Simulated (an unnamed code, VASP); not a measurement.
## PtRh (Rh0.5Pt0.5, fcc solid solution): VASP beside the unnamed code

One calculation is typed for both programs; each brings its own data sets. How far apart do they land? The cell is invented: As first built, before any earlier steps moved the atoms or strained the cell (in the runner's words): 2x2x4 conventional cells of the Rh type (64 atoms: 32 Rh, 32 Pt); Rh/Pt share their sites, the best of 600 random draws by like-pair counts in two shells; start lattice by linear mixing of the end members' cells; atoms moved at random by 0.02 A. It may not be a known or stable phase. The structure shown is the start of the unnamed-code relaxation below; VASP solves that cell, so the two are compared at the walk's first step.

Program: the unnamed code. Level of theory: plane waves, with VASP 6.6.1 beside it; PBE. Results are calculated unless marked as measured.

## (1) Starting point

The cell holds 64 atoms: 32 Rh and 32 Pt. Its edges and angles: a = 7.718 Å, b = 7.718 Å, c = 15.435 Å, α = 90.0°, β = 90.0°, γ = 90.0°. It derives from Rh (Rh type, space group 225), repeated 2×2×4. As first built, before any earlier steps moved the atoms or strained the cell (in the runner's words): 2x2x4 conventional cells of the Rh type (64 atoms: 32 Rh, 32 Pt); Rh/Pt share their sites, the best of 600 random draws by like-pair counts in two shells; start lattice by linear mixing of the end members' cells; atoms moved at random by 0.02 A.

## (2) the unnamed code: relaxation, PBE

The unnamed code runs on its default PAW (the set named soft_2) files.

The two programs are compared at the cell with which this relaxation starts, whose forces are those of its first step.

input.yaml reads:

```yaml
crystal:
  lattice:
    - [7.7175, 0.0, 0.0]
    - [0.0, 7.7175, 0.0]
    - [0.0, 0.0, 15.435]
  atoms:
    - { symbol: Rh, position: [0.9972, 0.00138, 0.99906] }
    - { symbol: Rh, position: [0.25063, 0.24934, 0.9998] }
    - { symbol: Rh, position: [0.99572, 0.25064, 0.37674] }
    - { symbol: Rh, position: [0.24974, 0.99859, 0.37444] }
    - { symbol: Rh, position: [0.00204, 0.00112, 0.50068] }
    - { symbol: Rh, position: [0.25272, 0.00175, 0.62503] }
    - { symbol: Rh, position: [0.25212, 0.25069, 0.49657] }
    - { symbol: Rh, position: [0.99936, 0.99683, 0.74942] }
    - { symbol: Rh, position: [0.00214, 0.25572, 0.87491] }
    - { symbol: Rh, position: [0.25425, 0.24807, 0.74921] }
    - { symbol: Rh, position: [0.00359, 0.50008, 0.9993] }
    - { symbol: Rh, position: [0.24538, 0.7517, 0.99839] }
    - { symbol: Rh, position: [0.25172, 0.4971, 0.37665] }
    - { symbol: Rh, position: [0.24453, 0.74747, 0.25145] }
    - { symbol: Rh, position: [0.0016, 0.75199, 0.62499] }
    - { symbol: Rh, position: [0.25227, 0.75538, 0.50126] }
    - { symbol: Rh, position: [0.00393, 0.49577, 0.75155] }
    - { symbol: Rh, position: [0.00016, 0.75175, 0.87496] }
    - { symbol: Rh, position: [0.50162, 0.99784, 0.99865] }
    - { symbol: Rh, position: [0.75122, 0.00173, 0.37495] }
    - { symbol: Rh, position: [0.49556, 0.00504, 0.49764] }
    - { symbol: Rh, position: [0.49681, 0.24666, 0.62417] }
    - { symbol: Rh, position: [0.75406, 0.00368, 0.62392] }
    - { symbol: Rh, position: [0.4996, 0.24726, 0.87521] }
    - { symbol: Rh, position: [0.75184, 0.25587, 0.75034] }
    - { symbol: Rh, position: [0.75115, 0.50137, 0.12364] }
    - { symbol: Rh, position: [0.49891, 0.74838, 0.37507] }
    - { symbol: Rh, position: [0.74997, 0.7481, 0.24992] }
    - { symbol: Rh, position: [0.49759, 0.49702, 0.49928] }
    - { symbol: Rh, position: [0.50131, 0.50026, 0.74887] }
    - { symbol: Rh, position: [0.502, 0.75086, 0.87633] }
    - { symbol: Rh, position: [0.74682, 0.74879, 0.75016] }
    - { symbol: Pt, position: [0.99966, 0.2493, 0.12582] }
    - { symbol: Pt, position: [0.25284, 0.00242, 0.12533] }
    - { symbol: Pt, position: [0.00315, 0.99976, 0.25099] }
    - { symbol: Pt, position: [0.25074, 0.24894, 0.24751] }
    - { symbol: Pt, position: [0.99593, 0.24841, 0.6255] }
    - { symbol: Pt, position: [0.24715, 0.00586, 0.87473] }
    - { symbol: Pt, position: [0.99703, 0.75221, 0.12693] }
    - { symbol: Pt, position: [0.2505, 0.49877, 0.1278] }
    - { symbol: Pt, position: [0.00183, 0.50207, 0.25015] }
    - { symbol: Pt, position: [0.00472, 0.74801, 0.37606] }
    - { symbol: Pt, position: [0.00222, 0.49614, 0.50142] }
    - { symbol: Pt, position: [0.24573, 0.50063, 0.62441] }
    - { symbol: Pt, position: [0.25135, 0.49832, 0.87492] }
    - { symbol: Pt, position: [0.24663, 0.75205, 0.74853] }
    - { symbol: Pt, position: [0.5002, 0.24276, 0.12579] }
    - { symbol: Pt, position: [0.74751, 0.00149, 0.12506] }
    - { symbol: Pt, position: [0.75067, 0.24825, 0.00081] }
    - { symbol: Pt, position: [0.49503, 0.00215, 0.24848] }
    - { symbol: Pt, position: [0.50026, 0.24859, 0.37579] }
    - { symbol: Pt, position: [0.75043, 0.24756, 0.25051] }
    - { symbol: Pt, position: [0.75388, 0.24792, 0.50087] }
    - { symbol: Pt, position: [0.49636, 0.99699, 0.75046] }
    - { symbol: Pt, position: [0.74761, 0.00248, 0.87585] }
    - { symbol: Pt, position: [0.5004, 0.49641, 0.99868] }
    - { symbol: Pt, position: [0.50503, 0.75176, 0.12446] }
    - { symbol: Pt, position: [0.75561, 0.74534, 0.99956] }
    - { symbol: Pt, position: [0.49919, 0.5003, 0.24861] }
    - { symbol: Pt, position: [0.75114, 0.5018, 0.37383] }
    - { symbol: Pt, position: [0.50442, 0.7515, 0.62609] }
    - { symbol: Pt, position: [0.75056, 0.50255, 0.62641] }
    - { symbol: Pt, position: [0.74565, 0.75193, 0.49987] }
    - { symbol: Pt, position: [0.74494, 0.50071, 0.87514] }
kpoints:
  mp_grid: { grid: [3, 3, 2], shift: [0.0, 0.0, 0.5] }
hamiltonian:
  xc: pbe
scf:
  occupations: { method: methfessel_paxton, width: 0.15 }
output:
  forces: true
  stress: true
relax:
  f_tol: 0.02
  max_steps: 45
  cell: { stress_tol: 0.1 }
```

The run is started by

```bash
dft run input.yaml --threads 8 --pin off --max-ram 15360MiB --backend cpu --events-out ev --progress --plain --runs-dir out
```

Numbers of over 12 decimals in the logs are rounded to 6 here.

Output:

```text
The last accepted step is kept in <dir> (removed where the run ends without a failure and the disk answers)
Engine: dft, aarch64-unknown-linux-gnu
Pseudopotentials: kind: paw
Pseudopotential: Rh, paw, valence charge 17, recommended cutoff 420 eV (normal), Rh.paw
Pseudopotential: Pt, paw, valence charge 18, recommended cutoff 420 eV (normal), Pt.paw
Functional definition: PBE
  parameter kappa = 0.804
  parameter beta = 0.066725
  exchange = pbe_x(kappa = kappa, mu = beta*pi^2/3)
  correlation = pbe_c(beta = beta)
Crystal: 64 atoms, lattice volume = 919.306 Å³
Basis set: ecut = 420 eV, 18071 PW (Γ), exchange–correlation on 108×108×216 points (8 copies of the dense FFT grid, shifted against one another)
Bands: 672, of which v1, the nominal top of the filled ones, is band 560 counted from 1 (559 counted from 0)
Symmetry: 1 space group operations
Space group: P1 (ITA 1), of the structure as read, at distance tolerance 9.7e-5 Å
k-points: 9 of 18 (time reversal used)
Non-local potential: Rh, projectors of the file, l = 0: 3, l = 1: 2, l = 2: 2, l = 3: 1
Non-local potential: Pt, projectors of the file, l = 0: 3, l = 1: 2, l = 2: 2, l = 3: 1
PAW form: soft (Blöchl's): semilocal exchange-correlation on the pseudo side does not see the compensation charge
PAW one-centre angular grid: Rh, 590 points (default); XC on 64 Gauss nodes
PAW one-centre angular grid: Pt, 590 points (default); XC on 64 Gauss nodes
Initial density: superposition of atomic densities (neutral atoms: chi_scale 0, normalization atom), corrected by the library's trained network
Initial wavefunctions: pseudopotential atomic-orbital guess
Functional: x = pbe(κ = 0.804, μ = 0.219515), c = pbe(β = 0.066725)
SCF iter   1: F=—  HF=-605628.034538 eV  |F-HF|=—  |Δ(HF+E_count)|=         —  Δρ=7.30e-3  dr2=6.94e-1  ethr=1.77e-3  ⟨swp⟩=5.0  Hψ=19037  notcnv=0  defer=330
preconditioner: auto → Kerker (q_TF=auto, 2.820 Å⁻¹)  [metal: Δε(μ)=0.007 eV  Ē_g=7.525 eV  σ=0.150 eV  W_gap=0.04  n_scr=344 (ndim 8)  ℏωp=30.2 eV  f_vac=0.000  D(μ)=99.71/eV (n_scr^D=1372)]
SCF iter   2: F=—  HF=-605628.064897 eV  |F-HF|=—  |Δ(HF+E_count)|=   3.04e-2  S|Δr|=    0.00e0  Δρ=3.67e-3  dr2=1.99e-1  ethr=6.20e-5  ⟨swp⟩=2.0  Hψ=7203  notcnv=0  defer=331
SCF iter   3: F=—  HF=-605628.065612 eV  |F-HF|=—  |Δ(HF+E_count)|=   7.15e-4  S|Δr|=    0.00e0  Δρ=4.19e-4  dr2=8.70e-3  ethr=1.78e-5  ⟨swp⟩=1.0  Hψ=5427  notcnv=0  defer=331
SCF iter   4: F=—  HF=-605628.065404 eV  |F-HF|=—  |Δ(HF+E_count)|=   2.08e-4  S|Δr|=    0.00e0  Δρ=1.42e-4  dr2=1.50e-3  ethr=7.77e-7  ⟨swp⟩=1.0  Hψ=5427  notcnv=0  defer=331
SCF iter   5: F=—  HF=-605628.065378 eV  |F-HF|=—  |Δ(HF+E_count)|=   2.51e-5  S|Δr|=    0.00e0  Δρ=4.46e-5  dr2=1.08e-4  ethr=1.34e-7  ⟨swp⟩=1.0  Hψ=5427  notcnv=0  defer=331
SCF iter   6: F=—  HF=-605628.065358 eV  |F-HF|=—  |Δ(HF+E_count)|=   2.06e-5  S|Δr|=    0.00e0  Δρ=1.33e-5  dr2=1.01e-5  ethr=9.67e-9  ⟨swp⟩=1.0  Hψ=5427  notcnv=0  defer=331
SCF iter   7: F=—  HF=-605628.069085 eV  |F-HF|=—  |Δ(HF+E_count)|=   3.73e-3  S|Δr|=    0.00e0  Δρ=4.44e-6  dr2=5.18e-7  ethr=9.00e-10  ⟨swp⟩=1.0  Hψ=5427  notcnv=0  defer=331
SCF iter   8: F=—  HF=-605628.069085 eV  |F-HF|=—  |Δ(HF+E_count)|=   2.21e-8  S|Δr|=    0.00e0  Δρ=1.32e-6  dr2=1.57e-7  ethr=8.93e-12  ⟨swp⟩=3.0  Hψ=16023  notcnv=0
SCF iter   9: F=-605628.069085 eV  HF=-605628.069085 eV  |F-HF|=3.73e-9  |Δ(HF+E_count)|=   3.49e-9  S|Δr|=    0.00e0  Δρ=4.30e-7  dr2=4.52e-9  ethr=8.93e-12  ⟨swp⟩=2.0  Hψ=11148  notcnv=0
SCF 1 converged in 9 iterations: F = -605628.069085 eV  dr2 = 4.52e-9
  greatest PAW one-centre occupation: 1.000 electrons in one spin orbital (limit 2), on the Pt atom at site 37 (counted from 0), in its partial waves of l = 0
relax step   1: F+E_penalty+E_count = -605628.06908513 eV  Δ(F+E_penalty+E_count) = +0.000e0 eV  max|allowed force component| = 1.557e0 eV/Å  Δτ_max = 0.0000 Å  P = +9.441 GPa  Ω = 919.306 Å³  (9 SCF iters, dr2 threshold 1.00e-7 eV, accepted)
Crystal: 64 atoms, lattice volume = 996.000 Å³
Basis set: ecut = 420 eV, 19525 PW (Γ), exchange–correlation on 108×108×216 points (8 copies of the dense FFT grid, shifted against one another)
Initial density: handed on by an earlier stage of this run
Initial wavefunctions: those handed on with the density
iter 1 solved again at ethr=1.94e-3 eV; its pass at ethr=3.10e-3 eV (dr2=2.17e1 eV) is discarded
SCF iter   1: F=—  HF=-605628.609769 eV  |F-HF|=—  |Δ(HF+E_count)|=         —  Δρ=2.46e-2  dr2=2.19e1  ethr=1.94e-3  ⟨swp⟩=2.4  Hψ=24150  notcnv=0
preconditioner: auto → Kerker (q_TF=auto, 2.782 Å⁻¹)  [metal: Δε(μ)=0.006 eV  Ē_g=6.858 eV  σ=0.150 eV  W_gap=0.03  n_scr=370 (ndim 8)  ℏωp=29.0 eV  f_vac=0.000  D(μ)=116.34/eV (n_scr^D=1618)]
SCF iter   2: F=—  HF=-605628.161415 eV  |F-HF|=—  |Δ(HF+E_count)|=   4.48e-1  S|Δr|=    0.00e0  Δρ=1.29e-2  dr2=7.05e0  ethr=1.94e-3  ⟨swp⟩=1.0  Hψ=6048  notcnv=0
[...]
atom  12  Rh     0.00065160    -0.00076258     0.00066487
  atom  13  Rh     0.00035788    -0.00058748    -0.00058792
  atom  14  Rh     0.00005953     0.00056664    -0.00072951
  atom  15  Rh     0.00129373    -0.00060433    -0.00038736
  atom  16  Rh     0.00006797    -0.00122480    -0.00180296
  atom  17  Rh    -0.00059947    -0.00155580    -0.00117772
  atom  18  Rh    -0.00075991    -0.00093790    -0.00018707
  atom  19  Rh    -0.00035124     0.00030759     0.00012126
  atom  20  Rh     0.00027956     0.00064928     0.00026798
  atom  21  Rh     0.00111957     0.00058677     0.00061453
  atom  22  Rh    -0.00049940    -0.00056250    -0.00178049
  atom  23  Rh     0.00081875    -0.00153889    -0.00031092
  atom  24  Rh    -0.00054932    -0.00021628    -0.00027917
  atom  25  Rh     0.00102488    -0.00098343    -0.00051441
  atom  26  Rh    -0.00016707    -0.00035819    -0.00119167
  atom  27  Rh    -0.00002231    -0.00033947     0.00048963
  atom  28  Rh     0.00016867     0.00083893     0.00014250
  atom  29  Rh    -0.00129542     0.00088700     0.00104700
  atom  30  Rh     0.00028613     0.00049747     0.00082019
  atom  31  Rh    -0.00067776     0.00108109    -0.00133089
  atom  32  Rh    -0.00100679     0.00111866     0.00046551
  atom  33  Pt     0.00079984    -0.00067998    -0.00089904
  atom  34  Pt    -0.00024753     0.00019855    -0.00125743
  atom  35  Pt    -0.00025227     0.00004923    -0.00107677
[...]
atom  57  Pt    -0.00029416     0.00136187    -0.00031623
  atom  58  Pt    -0.00059019     0.00079370     0.00055997
  atom  59  Pt    -0.00067075    -0.00144910     0.00072313
  atom  60  Pt     0.00050150     0.00094221     0.00193778
  atom  61  Pt    -0.00059506     0.00103177     0.00037857
  atom  62  Pt     0.00085505    -0.00064328    -0.00037249
  atom  63  Pt     0.00031021    -0.00069373    -0.00074236
  atom  64  Pt    -0.00020890     0.00050515    -0.00117813
  max |Σ_I F_I| component: 4.92e-6 eV/Å
--- Stress (GPa, compression-positive) ---
       -0.007205       0.012478      -0.007390
        0.012478      -0.007752      -0.009071
       -0.007390      -0.009071      -0.014296
  P = ⅓ Tr σ = -0.0098 GPa (-0.098 kbar)
--- Relaxed structure (5 steps of the walk, 4 accepted, 1 SCFs on fresh bases) ---
  F+E_penalty+E_count = -605629.91750822 eV   max|allowed force component| = 2.313e-3 eV/Å   (the final SCF, on the basis selected at the relaxed cell)
  cell:  # Å, volume = 949.2525 Å³
    - [7.785550, 0.00171745, -0.000436462]
    - [0.00171745, 7.787924, 0.00015633]
    - [-0.000872924, 0.00031266, 15.655639]
  atoms:
    - { symbol: Rh, position: [1.002569, -0.000164469, 0.996499] }
    - { symbol: Rh, position: [0.247770, 0.248818, 0.996332] }
    - { symbol: Rh, position: [1.003792, 0.246604, 0.378661] }
    - { symbol: Rh, position: [0.250461, 0.998391, 0.379247] }
    - { symbol: Rh, position: [0.00433783, -0.000324461, 0.500948] }
    - { symbol: Rh, position: [0.249225, 0.00116885, 0.624593] }
    - { symbol: Rh, position: [0.252030, 0.245843, 0.500603] }
    - { symbol: Rh, position: [0.999001, 1.000761, 0.749177] }
    - { symbol: Rh, position: [0.00132981, 0.249938, 0.873037] }
    - { symbol: Rh, position: [0.249470, 0.249379, 0.749719] }
    - { symbol: Rh, position: [0.00155461, 0.500513, 0.996987] }
    - { symbol: Rh, position: [0.247816, 0.751393, 0.995801] }
    - { symbol: Rh, position: [0.251677, 0.502100, 0.378484] }
    - { symbol: Rh, position: [0.251200, 0.751034, 0.253417] }
    - { symbol: Rh, position: [0.00111695, 0.755445, 0.625564] }
    - { symbol: Rh, position: [0.252025, 0.753773, 0.500979] }
    - { symbol: Rh, position: [-0.000568165, 0.498331, 0.749393] }
    - { symbol: Rh, position: [9.861713333841329e-5, 0.749603, 0.873123] }
    - { symbol: Rh, position: [0.497423, 0.999525, 0.996249] }
    - { symbol: Rh, position: [0.749568, -0.00175658, 0.377443] }
    - { symbol: Rh, position: [0.496259, -0.000499292, 0.501091] }
    - { symbol: Rh, position: [0.498088, 0.246426, 0.624770] }
    - { symbol: Rh, position: [0.751710, 8.422062129745014e-5, 0.626629] }
    - { symbol: Rh, position: [0.499002, 0.250234, 0.873282] }
    - { symbol: Rh, position: [0.751184, 0.249363, 0.749150] }
    - { symbol: Rh, position: [0.751388, 0.501920, 0.124545] }
    - { symbol: Rh, position: [0.496210, 0.752583, 0.378202] }
    - { symbol: Rh, position: [0.749034, 0.751104, 0.252389] }
    - { symbol: Rh, position: [0.495195, 0.500685, 0.500838] }
    - { symbol: Rh, position: [0.501128, 0.496539, 0.749830] }
    - { symbol: Rh, position: [0.499821, 0.750004, 0.873219] }
    - { symbol: Rh, position: [0.753372, 0.750371, 0.749085] }
    - { symbol: Pt, position: [1.000194, 0.251875, 0.122885] }
    - { symbol: Pt, position: [0.249664, -0.00145453, 0.121703] }
    - { symbol: Pt, position: [0.00110516, 0.998163, 0.252817] }
    - { symbol: Pt, position: [0.249043, 0.249599, 0.252963] }
    - { symbol: Pt, position: [1.002221, 0.244485, 0.625777] }
    - { symbol: Pt, position: [0.248223, 0.0014128, 0.874269] }
    - { symbol: Pt, position: [1.000280, 0.748922, 0.123923] }
    - { symbol: Pt, position: [0.248438, 0.501782, 0.122609] }
    - { symbol: Pt, position: [0.000911542, 0.502781, 0.252684] }
    - { symbol: Pt, position: [0.00303882, 0.753232, 0.377706] }
    - { symbol: Pt, position: [0.00442342, 0.499876, 0.501038] }
    - { symbol: Pt, position: [0.251576, 0.498078, 0.625690] }
    - { symbol: Pt, position: [0.248325, 0.498384, 0.873080] }
    - { symbol: Pt, position: [0.247187, 0.750309, 0.749567] }
    - { symbol: Pt, position: [0.499485, 0.250673, 0.123135] }
    - { symbol: Pt, position: [0.750259, -0.00148404, 0.123594] }
    - { symbol: Pt, position: [0.751819, 0.249953, -0.0025954] }
    - { symbol: Pt, position: [0.498796, -0.00430977, 0.252789] }
    - { symbol: Pt, position: [0.497009, 0.248376, 0.378687] }
    - { symbol: Pt, position: [0.750696, 0.249649, 0.252169] }
    - { symbol: Pt, position: [0.748823, 0.245468, 0.501256] }
    - { symbol: Pt, position: [0.501195, 1.003168, 0.749419] }
    - { symbol: Pt, position: [0.751967, 4.2822572642718425e-5, 0.872731] }
    - { symbol: Pt, position: [0.498900, 0.500359, 0.996910] }
    - { symbol: Pt, position: [0.499980, 0.749358, 0.123586] }
    - { symbol: Pt, position: [0.752091, 0.749975, 0.997069] }
    - { symbol: Pt, position: [0.498754, 0.504766, 0.252020] }
    - { symbol: Pt, position: [0.748452, 0.502092, 0.377355] }
    - { symbol: Pt, position: [0.499177, 0.752914, 0.625263] }
    - { symbol: Pt, position: [0.749135, 0.499583, 0.627028] }
    - { symbol: Pt, position: [0.748513, 0.754689, 0.501639] }
    - { symbol: Pt, position: [0.751961, 0.499705, 0.870874] }
```

Wall time 21 min (8 threads of Arm Neoverse V2, shared host); peak memory 9.2 GiB.

Reading the cycles: dr2 is the Hartree energy of the density residual (eV), the measure of convergence; HF is the Harris–Foulkes estimate of the energy, which meets the free energy F at convergence.

(Part 1 of 2 ends here.)

[Lines on the potential files, build, host, timing and source positions are cut from VASP's logs without a mark.]

[Logs are printed without paths, hosts, clocks, repeated set-up lines and the standing remarks that a program may print on its own settings, such as how far it seeks lower states.]

[Hosts, paths, dates, database ids (printed as entryN), source tags and the programs' standing remarks are cut or masked in the printed files.]

[VASP runs that did not converge can be left out without a line of their own.]
